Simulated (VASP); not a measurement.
# YN (Fm-3m) in VASP: a series of runs

One crystal, YN, is run at these levels: PBE; tasks: G0W0 quasiparticle levels.

All numbers are computed with VASP 6.6.1; they aren't measurements. Logs are shortened: lines on timing, memory, paths and dates and some standing lists are left out, and cuts for length are marked.

## Step 1: The structure

It takes space group Fm-3m (No. 225, cubic). The conventional cell has a = 4.877 Å, b = 4.877 Å, c = 4.877 Å, α = 90.00°, β = 90.00°, γ = 90.00°. Y (site symmetry m-3m) is surrounded by 6 N at 2.44 Å. Around N (site symmetry m-3m) lie 6 Y at 2.44 Å.

## Step 2: G0W0 quasiparticle levels, PBE

Contents of POSCAR:

```
YN
1.0
    0.0000000000      2.4385000000      2.4385000000
    2.4385000000      0.0000000000      2.4385000000
    2.4385000000      2.4385000000      0.0000000000
Y N
1 1
Direct
    0.0000000000      0.0000000000      0.0000000000
    0.5000000000      0.5000000000      0.5000000000
```

Contents of INCAR.step1:

```
PREC = Accurate
ENCUT = 450
EDIFF = 1E-8
ISMEAR = 0
SIGMA = 0.01
LREAL = F
LASPH = T
NELM = 60
ALGO = Normal
LWAVE = T
LCHARG = F
GGA = PE
```

Contents of INCAR.step2:

```
PREC = Accurate
ENCUT = 450
EDIFF = 1E-8
ISMEAR = 0
SIGMA = 0.01
LREAL = F
LASPH = T
NELM = 1
ALGO = Exact
LWAVE = T
LCHARG = F
GGA = PE
NBANDS = 25
LOPTICS = T
ISTART = 1
```

Contents of INCAR.step3:

```
PREC = Accurate
ENCUT = 450
EDIFF = 1E-8
ISMEAR = 0
SIGMA = 0.01
LREAL = F
LASPH = T
ALGO = EVGW0
LWAVE = F
LCHARG = F
GGA = PE
NELMGW = 1
NBANDS = 25
ENCUTGW = 100
NOMEGA = 48
PRECFOCK = Fast
ISTART = 1
NBANDSGW = 16
```

Contents of KPOINTS:

```
regular mesh
0
Gamma
  5 5 5
```

Potentials or basis: VASP PAW PBE potentials, release 64 (Y_sv_GW, N_GW).

Started as:

```bash
> cat potpaw_PBE.64/Y_sv_GW/POTCAR potpaw_PBE.64/N_GW/POTCAR > POTCAR
> cp INCAR.step1 INCAR
> mpirun -np 1 vasp_std > vasp.out
> cp INCAR.step2 INCAR
> mpirun -np 1 vasp_std > vasp.out
> cp INCAR.step3 INCAR
> mpirun -np 1 vasp_std > vasp.out
```

OUTCAR:

```text
PREC = Accurate
   ENCUT = 450
   EDIFF = 1E-8
   ISMEAR = 0
   LREAL = F
   LASPH = T
   GGA = PE
   NELMGW = 1
   ENCUTGW = 100
   PRECFOCK = Fast
   ISTART = 1

 Found     10 irreducible k-points:

 Following reciprocal coordinates:
            Coordinates               Weight
  0.000000  0.000000  0.000000      1.000000
  0.200000  0.000000  0.000000      8.000000
  0.400000  0.000000  0.000000      8.000000
  0.200000  0.200000  0.000000      6.000000
  0.400000  0.200000  0.000000     24.000000
 -0.400000  0.200000  0.000000     24.000000
   k-points           NKPTS =     10   k-points in BZ     NKDIM =    125   number of bands    NBANDS=     25
   number of dos      NEDOS =    301   number of ions     NIONS =      2
   total plane-waves  NPLWV =  13824
   dimension x,y,z NGX =    24 NGY =   24 NGZ =   24
   dimension x,y,z NGXF=    48 NGYF=   48 NGZF=   48
   ions per type =               1   1
   NGX,Y,Z   is equivalent  to a cutoff of  11.57, 11.57, 11.57 a.u.
   NGXF,Y,Z  is equivalent  to a cutoff of  23.14, 23.14, 23.14 a.u.
 SYSTEM =  unknown system
   PREC   = accura    normal or accurate (medium, high low for compatibility)
   ISTART =      1    job   : 0-new  1-cont  2-samecut
   ICHARG =      0    charge: 1-file 2-atom 10-const
   ISPIN  =      1    spin polarized calculation?
   LNONCOLLINEAR =      F non collinear calculations
   LSORBIT =      F    spin-orbit coupling
   LASPH  =      T    aspherical Exc in radial PAW
   ENCUT  =  450.0 eV  33.07 Ry    5.75 a.u.   5.96  5.96  5.96*2*pi/ulx,y,z
   NELM   =     60;   NELMIN=  2; NELMDL=  0     # of ELM steps
   EDIFF  = 0.1E-07   stopping-criterion for ELM
   LREAL  =      F    real-space projection
   EDIFFG = 0.1E-06   stopping-criterion for IOM
   NSW    =      0    number of steps for IOM
   IBRION =     -1    ionic relax: 0-MD 1-quasi-New 2-CG
   NFREE  =      0    steps in history (QN), initial steepest desc. (CG)
   ISIF   =      0    stress and relaxation
   ISYM   =      3    0-nonsym 1-usesym 2-fastsym
   POTIM  = 0.5000    time-step for ionic-motion
   TEBEG  =    0.0;   TEEND  =   0.0 temperature during run
   PSTRESS=    0.0 pullay stress
   NELECT =      16.0000    total number of electrons
   NUPDOWN=      -1.0000    fix difference up-down
   EMIN   =  10.00;   EMAX   =-10.00  energy-range for DOS
   EFERMI =   0.00;   METHOD = LEGACY
   ISMEAR =     0;   SIGMA  =   0.01  broadening in eV -4-tet -1-fermi 0-gaus
   EFERMI_NEDOS =   21; number of points for ismear=-14 and -15
   IALGO  =     38    algorithm
   IMIX   =      4    mixing-type and parameters
     AMIX     =   0.40;   BMIX     =  1.00
     AMIX_MAG =   1.60;   BMIX_MAG =  1.00
  volume/ion in A,a.u.               =      14.50        97.85
  Fermi-wavevector in a.u.,A,eV,Ry     =   1.342710  2.537353 24.529520  1.802869
  Thomas-Fermi vector in A             =   2.470842
   LORBIT       =      0    0 simple, 1 ext, 2 COOP (PROOUT), +10 PAW based schemes
   GGA     = PE    functional components
   LHFCALC =     T    Hartree Fock is set to
   PRECFOCK=fast      Normal, Fast or Accurate (Low or Medium for compatibility)
   ENCUT4O =  -1.0   cutoff for four orbital integrals eV
   NKREDX  =     1    reduce k-point grid by
   NKREDY  =     1    reduce k-point grid by
   NKREDZ  =     1    reduce k-point grid by
   AEXX    =    1.0000 exact exchange contribution
   HFSCREEN=    0.0000 screening length (either q_TF or 0.3 A-1)
   HFSCREENC=   0.0000 screening length for correlation (either q_TF or 0.3 A-1)
   ENCUTFOCK=  -1.0 apply spherical cutoff to Coloumb kernel
   IVDW    =     0    specifies the selected vdW correction
   LEPSILON=     F    determine dielectric tensor
   LRPA    =     F    only Hartree local field effects (RPA)
   LRPAFORCE           =     F    calculate RPA forces
   ENCUTGW             = 100.0    cutoff for response function in eV
   ENCUTGWSOFT         =  80.0    soft cutoff for Coulomb kernel in GW response function in eV
   ENCUTLF             =  -1.0    cutoff for local field effects
   NELMGW              =     1    number of iterations in solving QP/BSE equation
   NELMHF              =     1    number of iterations in the inner HF iteration
   NKREDLFX            =     1    NKREDLFY  =   1   NKREDLFZ  =   1
 non-spin polarized calculation
 Gauss-broadening in eV      SIGMA  =   0.01
  energy-cutoff  :      450.00
  volume of cell :       29.00
 maximum number of plane-waves:       635
  NGX = 14; NGY = 14; NGZ = 14
   NGX = 11   NGY = 11   NGZ = 11
 maximum number of plane-waves:        73
 NGX is ok and might be reduce to    14

 QP shifts <psi_nk| G(iteration)W_0 |psi_nk>: iteration 1
 for sc-GW calculations column KS-energies equals QP-energies in previous step
 and V_xc(KS)=  KS-energies - (<T + V_ion + V_H > + <T+V_H+V_ion>^1  + <V_x>^1)

 k-point   1 :       0.0000    0.0000    0.0000
  band No.  KS-energies  QP-energies   sigma(KS)   V_xc(KS)     V^pw_x(r,r')   Z            occupation Imag(sigma)

      1     -33.0898     -33.9508     -20.6503     -19.2372     -31.8902       0.6093       2.0000       1.4748
      2     -12.7491     -13.8085     -19.6784     -18.2243     -25.4640       0.7286       2.0000       0.5458
      3     -12.7491     -13.8085     -19.6784     -18.2243     -25.4640       0.7286       2.0000       0.5458
      4     -12.7491     -13.8085     -19.6784     -18.2243     -25.4640       0.7286       2.0000       0.5458
      5      -5.2026      -5.6510     -16.6026     -15.9060     -25.1117       0.6437       2.0000       1.3712
      6       7.7092       8.1272     -15.9499     -16.5156     -19.6166       0.7389       2.0000       0.2376
[... 8 lines left out ...]
     15      18.5286      19.2365      -7.3532      -8.2137      -2.4381       0.8227       0.0000      -0.6994
     16      31.1527      34.4064     -10.2536     -14.1226      -5.5534       0.8410       0.0000      -1.3977

 k-point   2 :       0.2000    0.0000    0.0000
  band No.  KS-energies  QP-energies   sigma(KS)   V_xc(KS)     V^pw_x(r,r')   Z            occupation Imag(sigma)

      1     -33.0477     -33.9087     -20.6815     -19.2747     -31.9084       0.6120       2.0000       1.4874
      2     -13.1890     -14.2093     -19.2302     -17.8119     -25.3530       0.7194       2.0000       0.7008
      3     -12.7793     -13.8385     -19.6524     -18.1976     -25.4377       0.7281       2.0000       0.5423
      4     -12.7793     -13.8385     -19.6524     -18.1976     -25.4377       0.7281       2.0000       0.5423
      5      -4.5805      -5.0552     -17.1772     -16.4664     -25.3215       0.6678       2.0000       1.2743
      6       5.8690       6.0390     -14.2917     -14.5230     -17.9590       0.7348       2.0000       0.3036
[... 8 lines left out ...]
     15      20.7263      21.8771      -8.2669      -9.6761      -3.2131       0.8166       0.0000      -0.8559
     16      26.6569      28.7421      -9.0986     -11.5450      -4.2508       0.8524       0.0000      -1.1412

 k-point   3 :       0.4000    0.0000    0.0000
  band No.  KS-energies  QP-energies   sigma(KS)   V_xc(KS)     V^pw_x(r,r')   Z            occupation Imag(sigma)

      1     -32.9779     -33.8421     -20.7327     -19.3326     -31.9380       0.6172       2.0000       1.5071
      2     -13.8068     -14.7854     -18.6941     -17.3190     -25.2187       0.7116       2.0000       0.8819
      3     -12.8267     -13.8857     -19.6120     -18.1554     -25.3960       0.7270       2.0000       0.5355
      4     -12.8267     -13.8857     -19.6120     -18.1554     -25.3960       0.7270       2.0000       0.5355
      5      -3.5999      -4.0568     -17.9886     -17.3352     -25.7260       0.6993       2.0000       1.1594
      6       3.9032       3.8686     -13.2977     -13.2504     -17.5844       0.7323       2.0000       0.4983
[... 8 lines left out ...]
     15      21.6800      23.5248     -11.1267     -13.4743      -5.8687       0.7858       0.0000      -0.9177
     16      22.4453      23.9726      -9.1516     -11.0266      -4.4800       0.8145       0.0000      -0.7249

 k-point   4 :       0.2000    0.2000    0.0000
  band No.  KS-energies  QP-energies   sigma(KS)   V_xc(KS)     V^pw_x(r,r')   Z            occupation Imag(sigma)

      1     -33.0336     -33.8970     -20.6932     -19.2845     -31.9141       0.6129       2.0000       1.4911
      2     -13.1473     -14.1768     -19.2634     -17.8353     -25.3465       0.7209       2.0000       0.6777
      3     -12.8659     -13.9223     -19.5809     -18.1237     -25.4088       0.7250       2.0000       0.5645
      4     -12.8659     -13.9223     -19.5809     -18.1237     -25.4088       0.7250       2.0000       0.5645
      5      -4.5806      -5.0471     -17.2067     -16.5064     -25.3743       0.6662       2.0000       1.2723
      6       5.3355       5.4901     -14.4514     -14.6644     -18.5607       0.7258       2.0000       0.3608
[... 8 lines left out ...]
     15      21.4748      22.6415      -8.1217      -9.5513      -3.0455       0.8161       0.0000      -0.9043
     16      26.3366      28.6260      -9.5097     -12.1419      -4.7360       0.8698       0.0000      -1.1606

 k-point   5 :       0.4000    0.2000    0.0000
  band No.  KS-energies  QP-energies   sigma(KS)   V_xc(KS)     V^pw_x(r,r')   Z            occupation Imag(sigma)

      1     -32.9735     -33.8411     -20.7396     -19.3367     -31.9403       0.6184       2.0000       1.5079
      2     -13.5720     -14.5825     -18.9068     -17.4945     -25.2331       0.7155       2.0000       0.7897
      3     -12.9681     -14.0256     -19.4889     -18.0242     -25.3466       0.7220       2.0000       0.5738
      4     -12.9312     -13.9868     -19.5276     -18.0677     -25.3710       0.7230       2.0000       0.5668
      5      -4.1258      -4.5817     -17.5744     -16.9044     -25.5749       0.6804       2.0000       1.2258
      6       4.7842       4.8300     -14.0035     -14.0664     -18.2016       0.7278       2.0000       0.4047
[... 8 lines left out ...]
     15      21.5326      23.2052     -10.2120     -12.3118      -5.3058       0.7965       0.0000      -0.7540
     16      23.2439      24.8318      -9.1764     -11.1267      -4.3677       0.8142       0.0000      -0.8045

 k-point   6 :      -0.4000    0.2000    0.0000
  band No.  KS-energies  QP-energies   sigma(KS)   V_xc(KS)     V^pw_x(r,r')   Z            occupation Imag(sigma)

      1     -32.9501     -33.8183     -20.7568     -19.3573     -31.9506       0.6203       2.0000       1.5147
      2     -13.7234     -14.7182     -18.7807     -17.3840     -25.2120       0.7123       2.0000       0.8383
      3     -13.0985     -14.1543     -19.3725     -17.9056     -25.2913       0.7198       2.0000       0.6027
      4     -12.8865     -13.9465     -19.5647     -18.1036     -25.3759       0.7255       2.0000       0.5476
      5      -3.8065      -4.2553     -17.8354     -17.1873     -25.7066       0.6925       2.0000       1.1889
      6       4.3351       4.3337     -13.5681     -13.5662     -17.7762       0.7302       2.0000       0.4476
[... 8 lines left out ...]
     15      20.5721      22.2201     -10.9148     -13.0064      -5.8826       0.7880       0.0000      -0.7055
     16      22.0389      23.8813     -10.6146     -12.9242      -5.5564       0.7977       0.0000      -0.9363

 [... further k-points ...]
```

Wall time 3.6 min (1 thread of AMD EPYC, shared host); peak memory 0.21 GiB.

These settings aren't checked as converged: the numbers below hold their error.

Results:

```
Band gap on the k mesh, mean-field level : 0.34 eV, indirect (least direct gap 0.78 eV)
Quasiparticle gap                        : 0.82 eV
Least direct quasiparticle gap           : 1.35 eV
```

Caveat: the k mesh is coarse (spacing up to 0.45 Å⁻¹), so the values aren't converged; bands, screening cutoff and mesh are small and nothing is extrapolated, so the quasiparticle values aren't converged; an odd mesh through Γ misses points on the zone boundary, where band edges often lie.

(Continued in part 2 of 2.)
